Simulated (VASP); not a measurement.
## Zr7P16 (a cell with a defect): single point with PBE

Zr7P16 (a cell with a defect):

```
Zr P
1.0
     6.53384    0.00000    0.00000
     0.00000    7.06498    0.00000
     0.00000    0.00000    8.79582
Zr P
7 16
Direct
  0.28204 0.12128 0.15421
  0.21932 0.38160 0.66439
  0.71423 0.38020 0.83460
  0.28268 0.61300 0.16076
  0.21408 0.88231 0.66405
  0.81714 0.01162 0.34354
  0.71898 0.88041 0.84062
  0.89483 0.13163 0.64178
  0.60523 0.36176 0.13809
  0.39387 0.13274 0.85428
  0.12525 0.35118 0.36138
  0.86831 0.13548 0.05195
  0.61777 0.37362 0.53383
  0.38619 0.14238 0.45676
  0.09571 0.37523 0.96192
  0.88535 0.63896 0.64124
  0.58607 0.86386 0.12989
  0.39058 0.63406 0.85741
  0.16595 0.86705 0.35643
  0.87601 0.62784 0.05626
  0.60350 0.84852 0.55213
  0.40054 0.61834 0.46038
  0.10221 0.86631 0.96139
```

```
Program             : VASP 6.6.1
Task                : single point
Functional          : PBE
Potentials or basis : VASP PAW PBE potentials, release 64 (Zr_sv, P)
Cutoff              : 520 eV
k mesh              : 2 × 2 × 2
Occupations         : fermi-dirac, width 0.1 eV
Spin                : no spin polarisation
```

```
Pressure               : -0.7 GPa
Largest force          : 2.584 eV/Å
Band gap on the k mesh : none (metal or under the smearing width)
```

Forces in eV/Å, atoms in the order of the input:
```
Zr   0.165 -0.139 -0.053
Zr   0.022 -0.060 -0.002
Zr   0.031 -0.098  0.041
Zr  -0.046 -0.083  0.067
Zr   0.062 -0.063 -0.046
Zr  -0.164  2.577 -0.072
Zr  -0.045 -0.057  0.038
P    0.041 -0.054  0.173
P    0.133 -0.064  0.124
P    0.004 -0.078 -0.037
P   -0.145 -0.365 -0.020
P    0.201 -0.041 -0.268
P   -0.046 -0.040 -0.049
P   -0.124 -0.072 -0.029
P    0.025 -0.050 -0.046
P   -0.135 -0.023  0.247
P    0.157 -0.362  0.273
P   -0.007 -0.045  0.022
P   -0.479 -0.125 -0.121
P   -0.023 -0.096 -0.015
P    0.328 -0.565 -0.233
P    0.021 -0.021  0.025
P    0.024 -0.076 -0.020
```

Stress tensor (GPa, compression positive):
```
-1.91  1.14 -0.69
 1.14 -2.10  0.78
-0.69  0.78  1.80
```

Levels at points of the mesh, in eV from the Fermi level:
```
           k point  band 80  band 81  band 82  band 83  band 84  band 85
(0.00, 0.00, 0.00)    -0.73    -0.53    -0.46    -0.39     0.33     0.68
(0.50, 0.00, 0.00)    -0.53    -0.28    -0.02     0.24     0.43     0.63
(0.00, 0.50, 0.00)    -0.12     0.00     0.16     0.33     0.40     0.56
(0.50, 0.50, 0.00)    -0.88    -0.58    -0.36    -0.23     0.17     0.92
(0.00, 0.00, 0.50)    -0.73    -0.65    -0.29    -0.04     0.29     0.59
(0.50, 0.00, 0.50)    -0.66    -0.41     0.06     0.27     0.41     0.48
(0.00, 0.50, 0.50)    -0.64    -0.06     0.20     0.33     0.45     0.75
(0.50, 0.50, 0.50)    -0.76    -0.62    -0.51    -0.15     0.03     1.23
```

Run time: 8.6 min on 1 thread of AMD EPYC 9R45 96-Core Processor (Zen 5), with other jobs on the host, peak memory 0.51 GiB.

Caveat: the k mesh is coarse (spacing up to 0.48 Å⁻¹), so the values aren't converged.
